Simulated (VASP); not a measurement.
# LaAgO3 (Pm-3m) in VASP: single point with PBEsol

Aim: the single point of LaAgO3 with PBEsol.

Program: VASP 6.6.1. These are calculated values, not measurements. Logs are shortened: lines on timing, memory, paths and dates and some standing lists are left out, and cuts for length are marked.

### Step 1. Starting point

The structure is cubic, space group Pm-3m (No. 221). Conventional cell: a = 4.108 Å, b = 4.108 Å, c = 4.108 Å, α = 90.00°, β = 90.00°, γ = 90.00°. La (site symmetry m-3m) is surrounded by 12 O at 2.91 Å. Around Ag (site symmetry m-3m) lie 6 O at 2.05 Å. Around O (site symmetry 4/mmm) lie 2 Ag at 2.05 Å.

The cell comes from a database or a generator and needn't be the stable form of this composition.

### Step 2. Single point, PBEsol

Input file INCAR:

```
  ALGO = Normal
  EDIFF = 1E-7
  ENCUT = 520
  GGA = PS
  ISIF = 2
  ISMEAR = 1
  LASPH = True
  LCHARG = False
  LREAL = False
  LWAVE = False
  NBANDS = 28
  NELM = 100
  PREC = Accurate
  SIGMA = 0.1
```

Input file KPOINTS:

```
k-points
0
Gamma
  6 6 6
```

Input file POSCAR:

```
LaAgO3
1.0
    4.1084440000      0.0000000000      0.0000000000
    0.0000000000      4.1084440000      0.0000000000
    0.0000000000      0.0000000000      4.1084440000
La Ag O
1 1 3
Direct
    0.5000000000      0.5000000000      0.5000000000
    0.0000000000      0.0000000000      0.0000000000
    0.5000000000      0.0000000000      0.0000000000
    0.0000000000      0.5000000000      0.0000000000
    0.0000000000      0.0000000000      0.5000000000
```

Potentials or basis: VASP PAW PBE potentials, release 64 (La, Ag, O).

Run with:

```
cat potpaw_PBE.64/La/POTCAR potpaw_PBE.64/Ag/POTCAR potpaw_PBE.64/O/POTCAR > POTCAR
mpirun -np 1 vasp_std > vasp.out
```

OUTCAR:

```text
EDIFF = 1E-7
   ENCUT = 520
   GGA = PS
   ISIF = 2
   ISMEAR = 1
   LASPH = True
   LREAL = False
   NELM = 100
   PREC = Accurate

 ion  position               nearest neighbor table
   1  0.500  0.500  0.500-   2 3.56   2 3.56   2 3.56   2 3.56   2 3.56   2 3.56   2 3.56   2 3.56

   2  0.000  0.000  0.000-   3 2.05   4 2.05   5 2.05   5 2.05   4 2.05   3 2.05   1 3.56   1 3.56
                             1 3.56   1 3.56   1 3.56   1 3.56   1 3.56   1 3.56
   3  0.500  0.000  0.000-   2 2.05   2 2.05
   4  0.000  0.500  0.000-   2 2.05   2 2.05
   5  0.000  0.000  0.500-   2 2.05   2 2.05

  LATTYP: Found a simple cubic cell.
 ALAT       =     4.1084440000

  Lattice vectors:

 A1 = (   4.1084440000,   0.0000000000,   0.0000000000)
 A2 = (   0.0000000000,   4.1084440000,   0.0000000000)
 A3 = (   0.0000000000,   0.0000000000,   4.1084440000)

Analysis of symmetry for initial positions (statically):
=====================================================================
 Subroutine PRICEL returns:
 Original cell was already a primitive cell.

 Routine SETGRP: Setting up the symmetry group for a
 simple cubic supercell.

 Subroutine GETGRP returns: Found 48 space group operations
 (whereof 48 operations were pure point group operations)
 out of a pool of 48 trial point group operations.

The static configuration has the point symmetry O_h .

Analysis of symmetry for dynamics (positions and initial velocities):
=====================================================================
 Subroutine PRICEL returns:
 Original cell was already a primitive cell.

 Routine SETGRP: Setting up the symmetry group for a
 simple cubic supercell.

 Subroutine GETGRP returns: Found 48 space group operations
 (whereof 48 operations were pure point group operations)
 out of a pool of 48 trial point group operations.

The dynamic configuration has the point symmetry O_h .

 Subroutine INISYM returns: Found 48 space group operations
 (whereof 48 operations are pure point group operations),
 and found     1 'primitive' translations

----------------------------------------------------------------------------------------

                                     Primitive cell

  volume of cell :      69.3477

  direct lattice vectors                    reciprocal lattice vectors
     4.108444000  0.000000000  0.000000000     0.243401151  0.000000000  0.000000000
     0.000000000  4.108444000  0.000000000     0.000000000  0.243401151  0.000000000
     0.000000000  0.000000000  4.108444000     0.000000000  0.000000000  0.243401151

  length of vectors
     4.108444000  4.108444000  4.108444000     0.243401151  0.243401151  0.243401151

  position of ions in fractional coordinates (direct lattice)
     0.500000000  0.500000000  0.500000000
     0.000000000  0.000000000  0.000000000
     0.500000000  0.000000000  0.000000000
     0.000000000  0.500000000  0.000000000
     0.000000000  0.000000000  0.500000000

  ion indices of the primitive-cell ions
   primitive index   ion index
                 1           1
                 2           2
                 3           3
                 4           4
                 5           5

----------------------------------------------------------------------------------------

 KPOINTS: k-points

Automatic generation of k-mesh.
 Grid dimensions read from file:
 generate k-points for:    6    6    6

 Generating k-lattice:

  Cartesian coordinates                     Fractional coordinates (reciprocal lattice)
     0.040566859  0.000000000  0.000000000     0.166666667  0.000000000  0.000000000
     0.000000000  0.040566859  0.000000000     0.000000000  0.166666667  0.000000000
     0.000000000  0.000000000  0.040566859     0.000000000  0.000000000  0.166666667

  Length of vectors
     0.040566859  0.040566859  0.040566859

  Shift w.r.t. Gamma in fractional coordinates (k-lattice)
     0.000000000  0.000000000  0.000000000

 Subroutine IBZKPT returns following result:
 ===========================================

 Found     20 irreducible k-points:

 Following reciprocal coordinates:
            Coordinates               Weight
  0.000000  0.000000  0.000000      1.000000
  0.166667  0.000000  0.000000      6.000000
  0.333333  0.000000  0.000000      6.000000
  0.500000  0.000000  0.000000      3.000000
  0.166667  0.166667  0.000000     12.000000
  0.333333  0.166667  0.000000     24.000000
[... 12 lines left out ...]
  0.500000  0.500000  0.333333      6.000000
  0.500000  0.500000  0.500000      1.000000
   k-points           NKPTS =     20   k-points in BZ     NKDIM =     20   number of bands    NBANDS=     28
   number of dos      NEDOS =    301   number of ions     NIONS =      5
   total plane-waves  NPLWV =  32768
   dimension x,y,z NGX =    32 NGY =   32 NGZ =   32
   dimension x,y,z NGXF=    64 NGYF=   64 NGZF=   64
   ions per type =               1   1   3
   NGX,Y,Z   is equivalent  to a cutoff of  12.95, 12.95, 12.95 a.u.
   NGXF,Y,Z  is equivalent  to a cutoff of  25.90, 25.90, 25.90 a.u.
 SYSTEM =  unknown system
   PREC   = accura    normal or accurate (medium, high low for compatibility)
   ISTART =      0    job   : 0-new  1-cont  2-samecut
   ICHARG =      2    charge: 1-file 2-atom 10-const
   ISPIN  =      1    spin polarized calculation?
   LNONCOLLINEAR =      F non collinear calculations
   LSORBIT =      F    spin-orbit coupling
   LASPH  =      T    aspherical Exc in radial PAW
   ENCUT  =  520.0 eV  38.22 Ry    6.18 a.u.   7.64  7.64  7.64*2*pi/ulx,y,z
   NELM   =    100;   NELMIN=  2; NELMDL= -5     # of ELM steps
   EDIFF  = 0.1E-06   stopping-criterion for ELM
   LREAL  =      F    real-space projection
   EDIFFG = 0.1E-05   stopping-criterion for IOM
   NSW    =      0    number of steps for IOM
   IBRION =     -1    ionic relax: 0-MD 1-quasi-New 2-CG
   NFREE  =      0    steps in history (QN), initial steepest desc. (CG)
   ISIF   =      2    stress and relaxation
   ISYM   =      2    0-nonsym 1-usesym 2-fastsym
   POTIM  = 0.5000    time-step for ionic-motion
   TEBEG  =    0.0;   TEEND  =   0.0 temperature during run
   PSTRESS=    0.0 pullay stress
   NELECT =      40.0000    total number of electrons
   NUPDOWN=      -1.0000    fix difference up-down
   EMIN   =  10.00;   EMAX   =-10.00  energy-range for DOS
   EFERMI =   0.00;   METHOD = LEGACY
   ISMEAR =     1;   SIGMA  =   0.10  broadening in eV -4-tet -1-fermi 0-gaus
   EFERMI_NEDOS =   21; number of points for ismear=-14 and -15
   IALGO  =     38    algorithm
   IMIX   =      4    mixing-type and parameters
     AMIX     =   0.40;   BMIX     =  1.00
     AMIX_MAG =   1.60;   BMIX_MAG =  1.00
  volume/ion in A,a.u.               =      13.87        93.60
  Fermi-wavevector in a.u.,A,eV,Ry     =   1.362754  2.575232 25.267358  1.857098
  Thomas-Fermi vector in A             =   2.489216
   LORBIT       =      0    0 simple, 1 ext, 2 COOP (PROOUT), +10 PAW based schemes
   GGA     = PS    functional components
   LHFCALC =     F    Hartree Fock is set to
   AEXX    =    0.0000 exact exchange contribution
   IVDW    =     0    specifies the selected vdW correction
   LEPSILON=     F    determine dielectric tensor
   LRPA    =     F    only Hartree local field effects (RPA)
 non-spin polarized calculation
 Methfessel and Paxton  Order N= 1 SIGMA  =   0.10
  energy-cutoff  :      520.00
  volume of cell :       69.35
 maximum number of plane-waves:      1890
 NGX is ok and might be reduce to    32
   NGX = 15   NGY = 15   NGZ = 15

 number of electron      40.0000019 magnetization

 Free energy of the ion-electron system (eV)
  ---------------------------------------------------
  ext. energy  EPLUGINS =         0.00000000
  ---------------------------------------------------
  free energy    TOTEN  =       -32.12805363 eV

  energy without entropy =      -32.12590372  energy(sigma->0) =      -32.12733699

 E-fermi :   6.9738     XC(G=0): -11.4199

 val. band max:        6.9224236046   @ k =   0.3333   0.3333   0.1667
 cond. band min:       7.0576880337   @ k =   0.5000   0.0000   0.0000
 fundamental gap:      0.1352644291
 Fermi energy:         6.9738400567

 k-point     1 :       0.0000    0.0000    0.0000
  band No.  band energies     occupation
      1     -25.4672      2.00000
      2     -11.1379      2.00000
      3     -10.2258      2.00000
      4     -10.2258      2.00000
      5      -8.9349      2.00000
      6      -8.9349      2.00000
[... 20 lines left out ...]
     27       9.4856      0.00000
     28       9.6217      0.00000

 k-point     2 :       0.1667    0.0000    0.0000
  band No.  band energies     occupation
      1     -25.4605      2.00000
      2     -11.1938      2.00000
      3     -10.2860      2.00000
      4     -10.2183      2.00000
      5      -8.9222      2.00000
      6      -8.9222      2.00000
[... 20 lines left out ...]
     27       9.5828      0.00000
     28       9.5831      0.00000

 k-point     3 :       0.3333    0.0000    0.0000
  band No.  band energies     occupation
      1     -25.4470      2.00000
      2     -11.3656      2.00000
      3     -10.2423      2.00000
      4     -10.2035      2.00000
      5      -8.8963      2.00000
      6      -8.8963      2.00000
[... 20 lines left out ...]
     27       9.5502      0.00000
     28       9.5502      0.00000

 k-point     4 :       0.5000    0.0000    0.0000
  band No.  band energies     occupation
      1     -25.4402      2.00000
      2     -11.4631      2.00000
      3     -10.1961      2.00000
      4     -10.1764      2.00000
      5      -8.8833      2.00000
      6      -8.8833      2.00000
[... 20 lines left out ...]
     27       9.5427      0.00000
     28       9.5427      0.00000

 k-point     5 :       0.1667    0.1667    0.0000
  band No.  band energies     occupation
      1     -25.4540      2.00000
      2     -11.1941      2.00000
      3     -10.3637      2.00000
      4     -10.2229      2.00000
      5      -8.9090      2.00000
      6      -8.8099      2.00000
[... 20 lines left out ...]
     27       9.5339      0.00000
     28       9.5455      0.00000

 k-point     6 :       0.3333    0.1667    0.0000
  band No.  band energies     occupation
      1     -25.4409      2.00000
      2     -11.2744      2.00000
      3     -10.3870      2.00000
      4     -10.1982      2.00000
      5      -8.8825      2.00000
      6      -8.7766      2.00000
[... 339 lines left out ...]
      5      -8.9760      2.00000
      6      -8.9760      2.00000
[... 20 lines left out ...]
     27       9.4211      0.00000
     28       9.5896      0.00000

 k-point    18 :       0.5000    0.3333    0.3333
  band No.  band energies     occupation
      1     -25.4057      2.00000
      2     -10.6336      2.00000
      3     -10.4033      2.00000
      4     -10.1793      2.00000
      5      -9.1369      2.00000
      6      -8.8678      2.00000
[... 20 lines left out ...]
     27       9.4542      0.00000
     28       9.5594      0.00000

 k-point    19 :       0.5000    0.5000    0.3333
  band No.  band energies     occupation
      1     -25.4001      2.00000
      2     -10.3471      2.00000
      3     -10.3471      2.00000
      4     -10.2759      2.00000
      5      -9.1246      2.00000
      6      -8.9980      2.00000
[... 20 lines left out ...]
     27       9.5262      0.00000
     28       9.5672      0.00000

 k-point    20 :       0.5000    0.5000    0.5000
  band No.  band energies     occupation
      1     -25.3947      2.00000
      2     -10.1715      2.00000
      3     -10.1715      2.00000
      4     -10.1715      2.00000
      5      -9.2182      2.00000
      6      -9.2182      2.00000
[... 20 lines left out ...]
     27       9.5802      0.00000
     28       9.5802      0.00000

------------------------ aborting loop because EDIFF is reached ----------------------------------------

  FORCE on cell =-STRESS in cart. coord.  units (eV):
  Direction    XX          YY          ZZ          XY          YZ          ZX
  --------------------------------------------------------------------------------------
  -------------------------------------------------------------------------------------
  Total       -3.5903680     -3.5903680     -3.5903680      0.0000000     -0.0000000      0.0000000
  in kB      -82.9501991    -82.9501991    -82.9501991      0.0000000     -0.0000000      0.0000000
  external PRESSURE =     -82.9501991 kB  Pullay stress =       0.0000000 kB

 VOLUME and BASIS-vectors are now :
 -----------------------------------------------------------------------------
  energy-cutoff  :      520.00
  volume of cell :       69.35
      direct lattice vectors                 reciprocal lattice vectors
     4.108444000  0.000000000  0.000000000     0.243401151  0.000000000  0.000000000
     0.000000000  4.108444000  0.000000000     0.000000000  0.243401151  0.000000000
     0.000000000  0.000000000  4.108444000     0.000000000  0.000000000  0.243401151

 POSITION                                       TOTAL-FORCE (eV/Angst)
 -----------------------------------------------------------------------------------
      2.05422      2.05422      2.05422         0.000000      0.000000      0.000000
      0.00000      0.00000      0.00000         0.000000      0.000000      0.000000
      2.05422      0.00000      0.00000         0.000000      0.000000      0.000000
      0.00000      2.05422      0.00000         0.000000      0.000000      0.000000
      0.00000      0.00000      2.05422         0.000000      0.000000      0.000000
 -----------------------------------------------------------------------------------
    total drift:                                0.000000      0.000000     -0.000000

  FREE ENERGIE OF THE ION-ELECTRON SYSTEM (eV)
  ---------------------------------------------------
  free  energy   TOTEN  =       -32.1280536267 eV

  energy  without entropy=      -32.1259037154  energy(sigma->0) =      -32.12733699
```

Run time: 39 s. Hardware: 1 thread of Intel Xeon Platinum 8488C (Sapphire Rapids), shared host; peak memory 0.2 GiB.

What came out:

```yaml
Free_energy: -32.1281 eV
Pressure: -8.3 GPa
Band_gap_on_the_k_mesh: none (metal or under the smearing width)
```

Caveat: the PAW data sets were made with another functional, which shifts forces and pressure a little. The run has no spin-orbit coupling, so splittings on La are missing.
